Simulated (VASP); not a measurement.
# Si15C15F (a cell with a defect) in VASP: single point with PBE

Aim: the single point of Si15C15F (a cell with a defect) with PBE.

Program: VASP 6.6.1. These are calculated values, not measurements. Logs are shortened: lines on timing, memory, paths and dates and some standing lists are left out, and cuts for length are marked.

## 1. The cell of the first run

The cell holds a defect, 31 atoms: a = 7.586 Å, b = 7.586 Å, c = 7.586 Å, α = 109.47°, β = 109.47°, γ = 109.47°.

## 2. Single point, PBE, collinear spin

INCAR reads:

```
SYSTEM = Si15C15F
ALGO = Normal
EDIFF = 1E-6
ENCUT = 520
GGA = PE
GGA_COMPAT = .False.
ISIF = 2
ISMEAR = -1
ISPIN = 2
LASPH = .True.
LCHARG = .True.
LELF = .True.
LORBIT = 11
LREAL = Auto
LVHAR = .True.
LWAVE = .False.
MAGMOM = 0 0 0 0 0 0 0 0 0 0 0 0 0 0 0 0 0.02 0.01 0.02 0.02 0.16 0.16 0.02 0.01 0.15 0.01 0 0.02 0.02 0 0
NBANDS = 88
NELECT = 129.0
NELM = 200
NUPDOWN = 1.0
PREC = Accurate
SIGMA = 0.01
```

KPOINTS reads:

```
k-points
0
Gamma
  1 1 1
  0 0 0
```

POSCAR reads:

```
Si15C15F
1.0
   -4.3797049987      4.3797049987     -4.3797049987
    4.3797049987      4.3797049987      4.3797049987
    4.3797049987     -4.3797049987     -4.3797049987
Si F C
15 1 15
Direct
    0.0023930308     -0.0000180516      0.7264692795
    0.0067179172      0.2528878552      0.5014253392
    0.0066894823      0.5015766713      0.2528248384
    0.0024344796      0.7265379837     -0.0000623771
    0.2522589763      0.0112106219      0.5009142077
    0.2522615171      0.5009579317      0.0111426781
    0.2482449055      0.7496428598      0.7496284837
    0.4981943962      0.0098210664      0.2538292443
    0.4981793072      0.2539049415      0.0097953395
    0.4908909043      0.4940887065      0.7464368416
    0.4908675264      0.7464522376      0.4940479969
    0.7190044743      0.0048825964      0.0047638861
    0.7475973153      0.2493591192      0.7514286010
    0.7419251558      0.4918136112      0.4917881110
    0.7475900642      0.7514496516      0.2492860975
    0.0259820711     -0.0381353434     -0.0381082395
   -0.0031683947      0.2497234324      0.7553316963
    0.0010627768      0.5036504887      0.5035780236
   -0.0031839658      0.7553609699      0.2496921220
    0.2512001291     -0.0017399737      0.7494062245
    0.2481705791      0.2517693854      0.5236548965
    0.2481261933      0.5237170375      0.2516882611
    0.2512006093      0.7493753541     -0.0017867958
    0.5014935476      0.0057029929      0.5048006304
    0.5186997250      0.2504833120      0.2504423543
    0.5014771079      0.5048450432      0.0056667085
    0.4965645998      0.7492347979      0.7492016674
    0.7476863397      0.0000478880      0.2560587653
    0.7476218922      0.2561580331      0.0000220053
    0.7491025913      0.5016480928      0.7509692751
    0.7490782782      0.7510044647      0.5016089951
```

Potentials or basis: VASP PAW PBE potentials, release 64 (Si, F, C).

The run is started by

```sh
$ cat potpaw_PBE.64/Si/POTCAR potpaw_PBE.64/F/POTCAR potpaw_PBE.64/C/POTCAR > POTCAR
$ mpirun -np 1 vasp_gam > vasp.out
```

OUTCAR:

```text
SYSTEM = Si15C15F
   EDIFF = 1E-6
   ENCUT = 520
   GGA = PE
   ISIF = 2
   ISMEAR = -1
   ISPIN = 2
   LASPH = .True.
   LORBIT = 11
   LREAL = Auto
   NELECT = 129.0
   NELM = 200
   NUPDOWN = 1.0
   PREC = Accurate

 ion  position               nearest neighbor table
   1  0.002  1.000  0.726-  20 1.84  31 1.85  17 1.85  16 1.86   5 2.95  15 2.96   2 2.96   7 3.08
                             9 3.08   6 3.11  13 3.13
   2  0.007  0.253  0.501-  21 1.79  18 1.91  28 1.92  17 1.96   1 2.96  10 3.00   5 3.02   7 3.08
                             3 3.08  12 3.09  15 3.11  14 3.12
   3  0.007  0.502  0.253-  22 1.79  18 1.91  29 1.92  19 1.96   4 2.96  11 3.00   6 3.02   7 3.08
                             2 3.08  12 3.09  13 3.11  14 3.12
   4  0.002  0.727  1.000-  23 1.84  30 1.85  19 1.85  16 1.86   6 2.95  13 2.96   3 2.96   7 3.08
                             8 3.08   5 3.11  15 3.13
   5  0.252  0.011  0.501-  21 1.79  24 1.90  20 1.92  19 1.93   1 2.95  10 2.99   2 3.02   8 3.05
                            13 3.07   4 3.11  11 3.12  15 3.13
   6  0.252  0.501  0.011-  22 1.79  26 1.90  23 1.92  17 1.93   4 2.95  11 2.99   3 3.02   9 3.05
                            15 3.07   1 3.11  10 3.12  13 3.13
   7  0.248  0.750  0.750-  18 1.87  23 1.88  20 1.88  27 1.89  12 2.92   2 3.08   3 3.08   4 3.08
                             1 3.08  10 3.09  11 3.09   8 3.12   9 3.12  14 3.14
   8  0.498  0.010  0.254-  25 1.79  24 1.91  28 1.91  23 1.93  12 2.91  14 2.99   9 3.02   5 3.05
                             4 3.08  13 3.08  11 3.12   7 3.12  15 3.15
   9  0.498  0.254  0.010-  25 1.79  26 1.91  29 1.91  20 1.93  12 2.91  14 2.99   8 3.02   6 3.05
                             1 3.08  15 3.08  10 3.12   7 3.12  13 3.15
  10  0.491  0.494  0.746-  21 1.80  26 1.91  27 1.91  30 1.93   5 2.99   2 3.00   7 3.09  13 3.11
                            15 3.11   6 3.12   9 3.12  11 3.13  14 3.13
  11  0.491  0.746  0.494-  22 1.80  24 1.91  27 1.91  31 1.93   6 2.99   3 3.00   7 3.09  15 3.11
                            13 3.12   5 3.12   8 3.12  10 3.13  14 3.13
  12  0.719  0.005  0.005-  29 1.86  28 1.86  27 1.87   9 2.91   8 2.91   7 2.92   2 3.09   3 3.09
                            13 3.09  15 3.09
  13  0.748  0.249  0.751-  24 1.86  29 1.87  17 1.88  30 1.91   4 2.96   5 3.07   8 3.08  12 3.09
                            10 3.11   3 3.11  14 3.11  11 3.12   6 3.13   1 3.13   9 3.15
  14  0.742  0.492  0.492-  25 1.79  18 1.91  30 1.92  31 1.92   8 2.99   9 2.99  13 3.11  15 3.11
                             2 3.12   3 3.12  10 3.13  11 3.13   7 3.14
  15  0.748  0.751  0.249-  26 1.86  28 1.87  19 1.88  31 1.91   1 2.96   6 3.07   9 3.08  12 3.09
                            11 3.11   2 3.11  14 3.11  10 3.11   5 3.13   4 3.13   8 3.15
  16  0.026  0.962  0.962-   4 1.86   1 1.86
  17  0.997  0.250  0.755-   1 1.85  13 1.88   6 1.93   2 1.96
  18  0.001  0.504  0.504-   7 1.87  14 1.91   2 1.91   3 1.91
  19  0.997  0.755  0.250-   4 1.85  15 1.88   5 1.93   3 1.96
  20  0.251  0.998  0.749-   1 1.84   7 1.88   5 1.92   9 1.93
  21  0.248  0.252  0.524-   2 1.79   5 1.79  10 1.80
  22  0.248  0.524  0.252-   3 1.79   6 1.79  11 1.80
  23  0.251  0.749  0.998-   4 1.84   7 1.88   6 1.92   8 1.93
  24  0.501  0.006  0.505-  13 1.86   5 1.90   8 1.91  11 1.91
  25  0.519  0.250  0.250-   9 1.79   8 1.79  14 1.79
  26  0.501  0.505  0.006-  15 1.86   6 1.90   9 1.91  10 1.91
  27  0.497  0.749  0.749-  12 1.87   7 1.89  11 1.91  10 1.91
  28  0.748  0.000  0.256-  12 1.86  15 1.87   8 1.91   2 1.92
  29  0.748  0.256  0.000-  12 1.86  13 1.87   9 1.91   3 1.92
  30  0.749  0.502  0.751-   4 1.85  13 1.91  14 1.92  10 1.93
  31  0.749  0.751  0.502-   1 1.85  15 1.91  14 1.92  11 1.93

  LATTYP: Found a body centered cubic cell.
 ALAT       =     8.7594099974

  Lattice vectors:

 A1 = (  -4.3797049987,   4.3797049987,  -4.3797049987)
 A2 = (   4.3797049987,   4.3797049987,   4.3797049987)
 A3 = (   4.3797049987,  -4.3797049987,  -4.3797049987)

Analysis of symmetry for initial positions (statically):
=====================================================================
 Subroutine PRICEL returns:
 Original cell was already a primitive cell.

 Routine SETGRP: Setting up the symmetry group for a
 body centered cubic supercell.

 Subroutine GETGRP returns: Found  1 space group operations
 (whereof  1 operations were pure point group operations)
 out of a pool of 48 trial point group operations.

The static configuration has the point symmetry C_1 .

Analysis of symmetry for dynamics (positions and initial velocities):
=====================================================================
 Subroutine PRICEL returns:
 Original cell was already a primitive cell.

 Routine SETGRP: Setting up the symmetry group for a
 body centered cubic supercell.

 Subroutine GETGRP returns: Found  1 space group operations
 (whereof  1 operations were pure point group operations)
 out of a pool of 48 trial point group operations.

The dynamic configuration has the point symmetry C_1 .

Analysis of structural, dynamic, and magnetic symmetry:
[... 145 lines left out ...]
   EDIFF  = 0.1E-05   stopping-criterion for ELM
   LREAL  =      T    real-space projection
   EDIFFG = 0.1E-04   stopping-criterion for IOM
   NSW    =      0    number of steps for IOM
   IBRION =     -1    ionic relax: 0-MD 1-quasi-New 2-CG
   NFREE  =      0    steps in history (QN), initial steepest desc. (CG)
   ISIF   =      2    stress and relaxation
   ISYM   =      2    0-nonsym 1-usesym 2-fastsym
   POTIM  = 0.5000    time-step for ionic-motion
   TEBEG  =    0.0;   TEEND  =   0.0 temperature during run
   PSTRESS=    0.0 pullay stress
   NELECT =     129.0000    total number of electrons
   NUPDOWN=       1.0000    fix difference up-down
   EMIN   =  10.00;   EMAX   =-10.00  energy-range for DOS
   EFERMI =   0.00;   METHOD = LEGACY
   ISMEAR =    -1;   SIGMA  =   0.01  broadening in eV -4-tet -1-fermi 0-gaus
   EFERMI_NEDOS =   21; number of points for ismear=-14 and -15
   IALGO  =     38    algorithm
   IMIX   =      4    mixing-type and parameters
     AMIX     =   0.40;   BMIX     =  1.00
     AMIX_MAG =   1.60;   BMIX_MAG =  1.00
  volume/ion in A,a.u.               =      10.84        73.15
  Fermi-wavevector in a.u.,A,eV,Ry     =   1.189798  2.248392 19.260668  1.415619
  Thomas-Fermi vector in A             =   2.325897
   LORBIT       =     11    0 simple, 1 ext, 2 COOP (PROOUT), +10 PAW based schemes
   GGA     = PE    functional components
   LHFCALC =     F    Hartree Fock is set to
   AEXX    =    0.0000 exact exchange contribution
   IVDW    =     0    specifies the selected vdW correction
   LEPSILON=     F    determine dielectric tensor
   LRPA    =     F    only Hartree local field effects (RPA)
 spin polarized calculation
  energy-cutoff  :      520.00
  volume of cell :      336.04
 maximum number of plane-waves:      4475
   NGX = 29   NGY = 29   NGZ = 29

 number of electron     128.9999996 magnetization       0.9999985

 Free energy of the ion-electron system (eV)
  ---------------------------------------------------
  ext. energy  EPLUGINS =         0.00000000
  ---------------------------------------------------
  free energy    TOTEN  =      -204.68426858 eV

  energy without entropy =     -204.67043957  energy(sigma->0) =     -204.67735408

 E-fermi :   8.5524     XC(G=0): -11.1186

 val. band max:        8.5512566907   @ k =   0.0000   0.0000   0.0000
 cond. band min:       8.5535890597   @ k =   0.0000   0.0000   0.0000
 fundamental gap:      0.0023323690
 Fermi energy:         8.4781706141

 spin component 1

 k-point     1 :       0.0000    0.0000    0.0000
  band No.  band energies     occupation
      1     -18.7795      1.00000
      2      -7.8924      1.00000
      3      -5.5389      1.00000
      4      -5.3274      1.00000
      5      -5.2505      1.00000
      6      -5.2462      1.00000
[... 68 lines left out ...]
     75      12.8309      0.00000
     76      12.9551      0.00000
 Fermi energy:         8.5524228752

 spin component 2

 k-point     1 :       0.0000    0.0000    0.0000
  band No.  band energies     occupation
      1     -18.7744      1.00000
      2      -7.8621      1.00000
      3      -5.5159      1.00000
      4      -5.2948      1.00000
      5      -5.2341      1.00000
      6      -5.2309      1.00000
[... 68 lines left out ...]
     75      12.8393      0.00000
     76      12.9752      0.00000
 [bands above 76 left out]

------------------------ aborting loop because EDIFF is reached ----------------------------------------

  FORCE on cell =-STRESS in cart. coord.  units (eV):
  Direction    XX          YY          ZZ          XY          YZ          ZX
  --------------------------------------------------------------------------------------
  -------------------------------------------------------------------------------------
  Total       30.4499692     28.9084707     28.9313130     -2.4170728     -1.3776311      2.4477919
  in kB      145.1786896    137.8291671    137.9380742    -11.5240661     -6.5682391     11.6705282
  external PRESSURE =     140.3153103 kB  Pullay stress =       0.0000000 kB

 VOLUME and BASIS-vectors are now :
 -----------------------------------------------------------------------------
  energy-cutoff  :      520.00
  volume of cell :      336.04
      direct lattice vectors                 reciprocal lattice vectors
    -4.379704999  4.379704999 -4.379704999     0.000000000  0.114162940 -0.114162940
     4.379704999  4.379704999  4.379704999     0.114162940  0.114162940  0.000000000
     4.379704999 -4.379704999 -4.379704999     0.114162940  0.000000000 -0.114162940

 POSITION                                       TOTAL-FORCE (eV/Angst)
 -----------------------------------------------------------------------------------
      7.55087      1.20839      1.18742        -0.728000      0.620461      0.928939
      3.27425     -1.05910     -1.11794         0.270611     -0.875082      0.049657
      3.27476      1.11876      1.06016         0.264262     -0.056097      0.869366
      7.55079     -1.18675     -1.20807        -0.724986     -0.932965     -0.620155
      1.13814     -1.03994     -3.24958        -0.240122     -0.906822     -0.009240
      1.13802      3.25008      1.04042        -0.241092      0.003419      0.904383
[... 23 lines left out ...]
      2.20525      2.18890     -4.37280        -0.021042     -0.134842      0.132147
      2.20534      4.37302     -2.18846        -0.024213     -0.132319      0.134927
 -----------------------------------------------------------------------------------
    total drift:                               -0.061862      0.006253     -0.004137

  FREE ENERGIE OF THE ION-ELECTRON SYSTEM (eV)
  ---------------------------------------------------
  free  energy   TOTEN  =      -204.6842685759 eV

  energy  without entropy=     -204.6704395743  energy(sigma->0) =     -204.67735408

 total charge

# of ion       s       p       d       tot
------------------------------------------
    1        0.718   0.953   0.000   1.671
    2        0.705   0.977   0.000   1.682
    3        0.705   0.977   0.000   1.682
    4        0.718   0.953   0.000   1.671
    5        0.709   0.990   0.000   1.699
    6        0.709   0.990   0.000   1.699
[... 23 lines left out ...]
   30        0.825   1.715   0.000   2.540
   31        0.825   1.715   0.000   2.540
--------------------------------------------------
tot         24.957  44.883   0.000  69.840

 magnetization (x)

# of ion       s       p       d       tot
------------------------------------------
    1       -0.000   0.002   0.000   0.002
    2       -0.001  -0.002   0.000  -0.002
    3       -0.001  -0.002   0.000  -0.002
    4       -0.000   0.002   0.000   0.002
    5       -0.001  -0.002   0.000  -0.003
    6       -0.001  -0.002   0.000  -0.003
[... 23 lines left out ...]
   30       -0.000   0.001   0.000   0.001
   31       -0.000   0.001   0.000   0.001
--------------------------------------------------
tot          0.030   0.485   0.000   0.515
```

Wall time 3.3 min (1 thread of Intel Xeon 8481C, shared host); peak memory 0.54 GiB.

Results:

- Free energy: -204.6843 eV
- Largest force: 1.599 eV/Å
- Net moment: 1.00 μB per cell
- Site moments: Si +0.00, -0.00 (each value once); F +0.00; C +0.01, +0.02, +0.14, +0.13, +0.00 (each value once) μB
- Valence electrons inside the program's atomic spheres: Si 1.67, 1.68, 1.70, 1.69, 1.71 (each value once); F 6.14; C 2.53, 2.56, 2.54, 2.58, 2.57, 2.55 (each value once)

Forces in eV/Å, atoms in the order of the input:
```
Si  -0.728  0.620  0.929
Si   0.271 -0.875  0.050
Si   0.264 -0.056  0.869
Si  -0.725 -0.933 -0.620
Si  -0.240 -0.907 -0.009
Si  -0.241  0.003  0.904
Si   0.185  0.536 -0.532
Si  -0.690 -0.160  0.027
Si  -0.690 -0.030  0.161
Si  -0.065  1.017  0.017
Si  -0.065 -0.014 -1.014
Si   0.655 -1.036  1.027
Si   0.494  0.756 -0.209
Si   1.077 -0.034  0.037
Si   0.499  0.207 -0.757
F    0.391 -0.058  0.058
C   -0.078  0.068 -0.153
C   -0.577 -0.078  0.078
C   -0.079  0.161 -0.064
C    0.345  0.154 -0.103
C    0.055  0.646  0.067
C    0.056 -0.067 -0.648
C    0.349  0.110 -0.151
C   -0.323 -0.044  0.403
C    0.497 -0.101  0.100
C   -0.322 -0.401  0.043
C   -0.062  0.097 -0.095
C   -0.101  0.595 -0.086
C   -0.105  0.094 -0.594
C   -0.021 -0.135  0.132
C   -0.024 -0.132  0.135
```

Caveat: the k points lie up to 1.01 Å⁻¹ apart, too coarse for converged energies, forces and pressures; the cell carries a net charge on a neutralising background, which shifts energy and pressure; the cell is charged against a uniform background, so pressure and absolute levels hang on convention; the total moment is fixed, so each spin has its own Fermi level and the state may be an excited one.
